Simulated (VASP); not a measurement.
# LuTlW2O8 (C2/c) in VASP: single point with PBEsol

Aim: the single point of LuTlW2O8 with PBEsol.

Everything below comes from runs of VASP 6.6.1. Logs are shortened: lines on timing, memory, paths and dates and some standing lists are left out, and cuts for length are marked.

## (1) The cell of the first run

The structure is monoclinic, space group C2/c (No. 15). Conventional cell: a = 10.662 Å, b = 10.329 Å, c = 7.434 Å, α = 90.00°, β = 130.76°, γ = 90.00°. Within 2.9 Å of Lu (site symmetry 2) lie 8 O at 2.22 to 2.75 Å. Within 4.5 Å of Tl (site symmetry 2) lie 20 O at 2.75 to 4.41 Å and 8 W at 3.70 to 4.05 Å and 3 Lu at 3.72 to 4.48 Å and 2 Tl at 4.14 Å. W (site symmetry 1) has 6 O at 1.79 to 2.20 Å within 2.4 Å. O (site symmetry 1) has 2 W at 1.81 to 2.20 Å within 2.4 Å. Within 2.4 Å of O (site symmetry 1) lie 1 W at 1.82 Å and 1 Lu at 2.27 Å. O (site symmetry 1) has 2 W at 1.98 to 2.09 Å and 1 Lu at 2.24 Å and 9 O at 2.42 to 2.99 Å and 1 Tl at 2.95 Å within 3.0 Å. Within 2.4 Å of O (site symmetry 1) lie 1 W at 1.79 Å and 1 Lu at 2.22 Å.

## (2) Single point, PBEsol

File INCAR:

```
PREC = Accurate
ENCUT = 520
EDIFF = 1E-6
ISMEAR = -1
SIGMA = 0.01
LREAL = Auto
LASPH = True
NELM = 100
ALGO = Normal
ISIF = 2
LWAVE = False
LCHARG = False
GGA = PS
NBANDS = 132
KPAR = 4
```

File KPOINTS:

```
Automatic mesh
0
Gamma
  4 4 5
```

File POSCAR:

```
LuTlW2O8
1.0
    5.3309558281     -5.1647244372     -0.0552572188
    5.3309558281      5.1647244372     -0.0552572188
   -4.7951013974      0.0000000000      5.6804257253
Lu Tl W O
2 2 4 16
Direct
    0.2268107119      0.7731892881      0.2500000000
    0.7731892881      0.2268107119      0.7500000000
    0.7928829652      0.2071170348      0.2500000000
    0.2071170348      0.7928829652      0.7500000000
    0.3004506656      0.3038580168      0.2692147783
    0.6995493344      0.6961419832      0.7307852217
    0.6961419832      0.6995493344      0.2307852217
    0.3038580168      0.3004506656      0.7692147783
    0.3811465633      0.2365101607      0.0549738172
    0.6188534367      0.7634898393      0.9450261828
    0.7634898393      0.6188534367      0.4450261828
    0.2365101607      0.3811465633      0.5549738172
    0.6241721136      0.9386009182      0.3805477526
    0.3758278864      0.0613990818      0.6194522474
    0.0613990818      0.3758278864      0.1194522474
    0.9386009182      0.6241721136      0.8805477526
    0.4116252158      0.6305391422      0.4659727680
    0.5883747842      0.3694608578      0.5340272320
    0.3694608578      0.5883747842      0.0340272320
    0.6305391422      0.4116252158      0.9659727680
    0.2152643088      0.0413414899      0.1919294051
    0.7847356912      0.9586585101      0.8080705949
    0.9586585101      0.7847356912      0.3080705949
    0.0413414899      0.2152643088      0.6919294051
```

Potentials or basis: VASP PAW PBE potentials, release 64 (Lu, Tl_d, W_sv, O).

Command:

```console
$ cat potpaw_PBE.64/Lu/POTCAR potpaw_PBE.64/Tl_d/POTCAR potpaw_PBE.64/W_sv/POTCAR potpaw_PBE.64/O/POTCAR > POTCAR
$ mpirun -np 4 vasp_std > vasp.out
```

OUTCAR:

```text
PREC = Accurate
   ENCUT = 520
   EDIFF = 1E-6
   ISMEAR = -1
   LREAL = Auto
   LASPH = True
   NELM = 100
   ISIF = 2
   GGA = PS

 ion  position               nearest neighbor table
   1  0.227  0.773  0.250-  21 2.22  23 2.22  17 2.24  19 2.24  14 2.27  16 2.27  15 2.75  13 2.75
                             5 3.57   7 3.57   4 3.72   4 3.72
   2  0.773  0.227  0.750-  22 2.22  24 2.22  18 2.24  20 2.24  13 2.27  15 2.27  14 2.75  16 2.75
                             6 3.57   8 3.57   3 3.72   3 3.72
   3  0.793  0.207  0.250-   9 2.75  11 2.75  10 2.86  12 2.86  22 2.89  24 2.89  18 2.95  20 2.95
                             8 3.70   6 3.70   2 3.72   2 3.72   5 3.76   7 3.76   7 3.78   5 3.78
   4  0.207  0.793  0.750-  10 2.75  12 2.75  11 2.86   9 2.86  21 2.89  23 2.89  17 2.95  19 2.95
                             5 3.70   7 3.70   1 3.72   1 3.72   6 3.76   8 3.76   6 3.78   8 3.78
   5  0.300  0.304  0.269-  21 1.79   9 1.81  15 1.82  18 1.98  17 2.09  12 2.20   6 3.27   1 3.57
                             4 3.70   3 3.76   3 3.78
   6  0.700  0.696  0.731-  22 1.79  10 1.81  16 1.82  17 1.98  18 2.09  11 2.20   5 3.27   2 3.57
                             3 3.70   4 3.76   4 3.78
   7  0.696  0.700  0.231-  23 1.79  11 1.81  13 1.82  20 1.98  19 2.09  10 2.20   8 3.27   1 3.57
                             4 3.70   3 3.76   3 3.78
   8  0.304  0.300  0.769-  24 1.79  12 1.81  14 1.82  19 1.98  20 2.09   9 2.20   7 3.27   2 3.57
                             3 3.70   4 3.76   4 3.78
   9  0.381  0.237  0.055-   5 1.81   8 2.20   3 2.75   4 2.86
  10  0.619  0.763  0.945-   6 1.81   7 2.20   4 2.75   3 2.86
  11  0.763  0.619  0.445-   7 1.81   6 2.20   3 2.75   4 2.86
  12  0.237  0.381  0.555-   8 1.81   5 2.20   4 2.75   3 2.86
  13  0.624  0.939  0.381-   7 1.82   2 2.27   1 2.75
  14  0.376  0.061  0.619-   8 1.82   1 2.27   2 2.75
  15  0.061  0.376  0.119-   5 1.82   2 2.27   1 2.75
  16  0.939  0.624  0.881-   6 1.82   1 2.27   2 2.75
  17  0.412  0.631  0.466-   6 1.98   5 2.09   1 2.24   4 2.95
  18  0.588  0.369  0.534-   5 1.98   6 2.09   2 2.24   3 2.95
  19  0.369  0.588  0.034-   8 1.98   7 2.09   1 2.24   4 2.95
  20  0.631  0.412  0.966-   7 1.98   8 2.09   2 2.24   3 2.95
  21  0.215  0.041  0.192-   5 1.79   1 2.22   4 2.89
  22  0.785  0.959  0.808-   6 1.79   2 2.22   3 2.89
  23  0.959  0.785  0.308-   7 1.79   1 2.22   4 2.89
  24  0.041  0.215  0.692-   8 1.79   2 2.22   3 2.89

  LATTYP: Found a base centered monoclinic cell.
 ALAT       =    10.6624844012
 B/A-ratio  =     0.9687656728
 C/A-ratio  =     0.6971848646
 COS(beta)  =    -0.6529326456

  Lattice vectors:

 A1 = (   5.3309558281,  -5.1647244372,  -0.0552572188)
 A2 = (   5.3309558281,   5.1647244372,  -0.0552572188)
 A3 = (  -4.7951013974,   0.0000000000,   5.6804257253)
[... 181 lines left out ...]
   POTIM  = 0.5000    time-step for ionic-motion
   TEBEG  =    0.0;   TEEND  =   0.0 temperature during run
   PSTRESS=    0.0 pullay stress
   NELECT =     228.0000    total number of electrons
   NUPDOWN=      -1.0000    fix difference up-down
   EMIN   =  10.00;   EMAX   =-10.00  energy-range for DOS
   EFERMI =   0.00;   METHOD = LEGACY
   ISMEAR =    -1;   SIGMA  =   0.01  broadening in eV -4-tet -1-fermi 0-gaus
   EFERMI_NEDOS =   21; number of points for ismear=-14 and -15
   IALGO  =     38    algorithm
   IMIX   =      4    mixing-type and parameters
     AMIX     =   0.40;   BMIX     =  1.00
     AMIX_MAG =   1.60;   BMIX_MAG =  1.00
  volume/ion in A,a.u.               =      12.92        87.18
  Fermi-wavevector in a.u.,A,eV,Ry     =   1.477648  2.792350 29.707553  2.183444
  Thomas-Fermi vector in A             =   2.592026
   LORBIT       =      0    0 simple, 1 ext, 2 COOP (PROOUT), +10 PAW based schemes
   GGA     = PS    functional components
   LHFCALC =     F    Hartree Fock is set to
   AEXX    =    0.0000 exact exchange contribution
   IVDW    =     0    specifies the selected vdW correction
   LEPSILON=     F    determine dielectric tensor
   LRPA    =     F    only Hartree local field effects (RPA)
 non-spin polarized calculation
  energy-cutoff  :      520.00
  volume of cell :      310.06
 maximum number of plane-waves:      8364
   NGX = 27   NGY = 27   NGZ = 27

 number of electron     228.0000006 magnetization

 Free energy of the ion-electron system (eV)
  ---------------------------------------------------
  ext. energy  EPLUGINS =         0.00000000
  ---------------------------------------------------
  free energy    TOTEN  =      -210.71122296 eV

  energy without entropy =     -210.71122296  energy(sigma->0) =     -210.71122296

 E-fermi :   3.4131     XC(G=0): -11.3697

 val. band max:        3.2153205193   @ k =   0.5000   0.5000   0.0000
 cond. band min:       6.0253558610   @ k =   0.5000   0.5000   0.2000
 fundamental gap:      2.8100353417
 Fermi energy:         3.4131130677

 k-point     1 :       0.0000    0.0000    0.0000
  band No.  band energies     occupation
      1     -71.0805      2.00000
      2     -71.0795      2.00000
      3     -71.0772      2.00000
      4     -71.0763      2.00000
      5     -50.3477      2.00000
      6     -50.3466      2.00000
[... 3085 lines left out ...]
    125       7.6296      0.00000
    126       7.6715      0.00000

 [... further k-points ...]

 [bands above 126 left out]

------------------------ aborting loop because EDIFF is reached ----------------------------------------

  FORCE on cell =-STRESS in cart. coord.  units (eV):
  Direction    XX          YY          ZZ          XY          YZ          ZX
  --------------------------------------------------------------------------------------
  -------------------------------------------------------------------------------------
  Total        3.3979113      3.8586437      3.0264575      0.0000000      0.0000000     -0.0247892
  in kB       17.5580483     19.9387937     15.6386328      0.0000000      0.0000000     -0.1280936
  external PRESSURE =      17.7118250 kB  Pullay stress =       0.0000000 kB

 VOLUME and BASIS-vectors are now :
 -----------------------------------------------------------------------------
  energy-cutoff  :      520.00
  volume of cell :      310.06
      direct lattice vectors                 reciprocal lattice vectors
     5.330955828 -5.164724437 -0.055257219     0.094619720 -0.096810586  0.079872737
     5.330955828  5.164724437 -0.055257219     0.094619720  0.096810586  0.079872737
    -4.795101397  0.000000000  5.680425725     0.001840856  0.000000000  0.177597092

 POSITION                                       TOTAL-FORCE (eV/Angst)
 -----------------------------------------------------------------------------------
      4.13218      2.82189      1.36485         0.000000     -0.008054     -0.000000
      1.73463     -2.82189      4.20506        -0.000000      0.008054     -0.000000
      4.13218     -3.02532      1.36485        -0.000000      0.001818     -0.000000
      1.73463      3.02532      4.20506         0.000000     -0.001818     -0.000000
      1.93063      0.01760      1.49586         0.052460      0.115937      0.368502
      3.93618     -0.01760      4.07405        -0.052460     -0.115937     -0.368502
[... 16 lines left out ...]
      7.81673     -0.89826      1.65364         0.285173     -0.172778      0.104041
     -1.94992      0.89826      3.91627        -0.285173      0.172778     -0.104041
 -----------------------------------------------------------------------------------
    total drift:                                0.000000      0.000000     -0.000000

  FREE ENERGIE OF THE ION-ELECTRON SYSTEM (eV)
  ---------------------------------------------------
  free  energy   TOTEN  =      -210.7112229634 eV

  energy  without entropy=     -210.7112229634  energy(sigma->0) =     -210.71122296
```

OSZICAR:

```text
N       E                     dE             d eps       ncg     rms          rms(c)
DAV:   1     0.312078875279E+04    0.31208E+04   -0.11029E+05 12512   0.414E+03
DAV:   2     0.432650711655E+03   -0.26881E+04   -0.25117E+04 10916   0.109E+03
DAV:   3    -0.166032041570E+03   -0.59868E+03   -0.56144E+03  9448   0.304E+02
DAV:   4    -0.245115816330E+03   -0.79084E+02   -0.77944E+02  8100   0.892E+01
DAV:   5    -0.250647538132E+03   -0.55317E+01   -0.54963E+01 10960   0.225E+01    0.100E+02
DAV:   6    -0.212680878222E+03    0.37967E+02   -0.22966E+02 10140   0.628E+01    0.264E+01
DAV:   7    -0.211493177554E+03    0.11877E+01   -0.35232E+01  8976   0.215E+01    0.252E+01
DAV:   8    -0.210681834194E+03    0.81134E+00   -0.44691E+00 10024   0.133E+01    0.140E+00
DAV:   9    -0.210707986244E+03   -0.26152E-01   -0.69558E-01 10992   0.635E+00    0.105E+00
DAV:  10    -0.210709806830E+03   -0.18206E-02   -0.91833E-02 11280   0.161E+00    0.545E-01
DAV:  11    -0.210711114358E+03   -0.13075E-02   -0.19223E-02 10712   0.108E+00    0.308E-01
DAV:  12    -0.210711401551E+03   -0.28719E-03   -0.56362E-03 10232   0.105E+00    0.227E-01
DAV:  13    -0.210711201388E+03    0.20016E-03   -0.26639E-03  9768   0.276E-01    0.596E-02
DAV:  14    -0.210711216061E+03   -0.14673E-04   -0.49109E-04 10824   0.222E-01    0.351E-02
DAV:  15    -0.210711217663E+03   -0.16018E-05   -0.19927E-04  9608   0.597E-02    0.302E-02
DAV:  16    -0.210711222200E+03   -0.45373E-05   -0.69675E-05  9104   0.316E-02    0.103E-02
DAV:  17    -0.210711222781E+03   -0.58131E-06   -0.11798E-05  8792   0.184E-02    0.733E-03
DAV:  18    -0.210711222963E+03   -0.18226E-06   -0.16685E-06  4840   0.156E-02
   1 F= -.21071122E+03 E0= -.21071122E+03  d E =-.133523E-10
```

stdout:

```text
POSCAR found type information on POSCAR LuTlW O
 POSCAR found :  4 types and      24 ions
 scaLAPACK will be used
 -----------------------------------------------------------------------------
|                                                                             |
|                                                                             |
|     You enforced a specific xc type in the INCAR file but a different       |
|     I HOPE YOU KNOW WHAT YOU ARE DOING!                                     |
|                                                                             |
 -----------------------------------------------------------------------------

 LDA part: xc-table for (Slater+PW92), standard interpolation
 POSCAR, INCAR and KPOINTS ok, starting setup
 FFT: planning ... GRIDC
 FFT: planning ... GRID_SOFT
 FFT: planning ... GRID
 WAVECAR not read
 entering main loop
```

It took 14 min on 4 MPI ranks of AMD EPYC 7R13 (Zen 3), shared host; peak memory 0.87 GiB.

Results:

```
Free energy            : -210.7112 eV
Pressure               : 1.8 GPa
Largest force          : 0.390 eV/Å
Band gap on the k mesh : 2.81 eV (least direct gap 2.95 eV)
```

Forces in eV/Å, atoms in the order of the input:
```
Lu   0.000 -0.008  0.000
Lu   0.000  0.008  0.000
Tl   0.000  0.002  0.000
Tl   0.000 -0.002  0.000
W    0.052  0.116  0.369
W   -0.052 -0.116 -0.369
W   -0.052  0.116 -0.369
W    0.052 -0.116  0.369
O    0.208 -0.151 -0.233
O   -0.208  0.151  0.233
O   -0.208 -0.151  0.233
O    0.208  0.151 -0.233
O    0.032  0.274  0.146
O   -0.032 -0.274 -0.146
O   -0.032  0.274 -0.146
O    0.032 -0.274  0.146
O   -0.010  0.090 -0.048
O    0.010 -0.090  0.048
O    0.010  0.090  0.048
O   -0.010 -0.090 -0.048
O   -0.285 -0.173 -0.104
O    0.285  0.173  0.104
O    0.285 -0.173  0.104
O   -0.285  0.173 -0.104
```

Stress tensor (GPa, compression positive):
```
 1.76  0.00 -0.01
 0.00  1.99  0.00
-0.01  0.00  1.56
```

Levels at points of the mesh, in eV from the valence-band top:
```
           k point  band 112  band 113  band 114  band 115  band 116  band 117
(0.00, 0.00, 0.00)     -0.77     -0.74     -0.62      2.83      3.18      3.48
(0.50, 0.00, 0.00)     -0.65     -0.39     -0.33      2.91      3.17      3.34
(0.50, 0.50, 0.00)     -0.56     -0.17      0.00      3.00      3.13      3.21
```

Caveat: the PAW data sets were made with another functional, which shifts forces and pressure a little; spin-orbit coupling is left out, which moves the levels of the heavy elements.
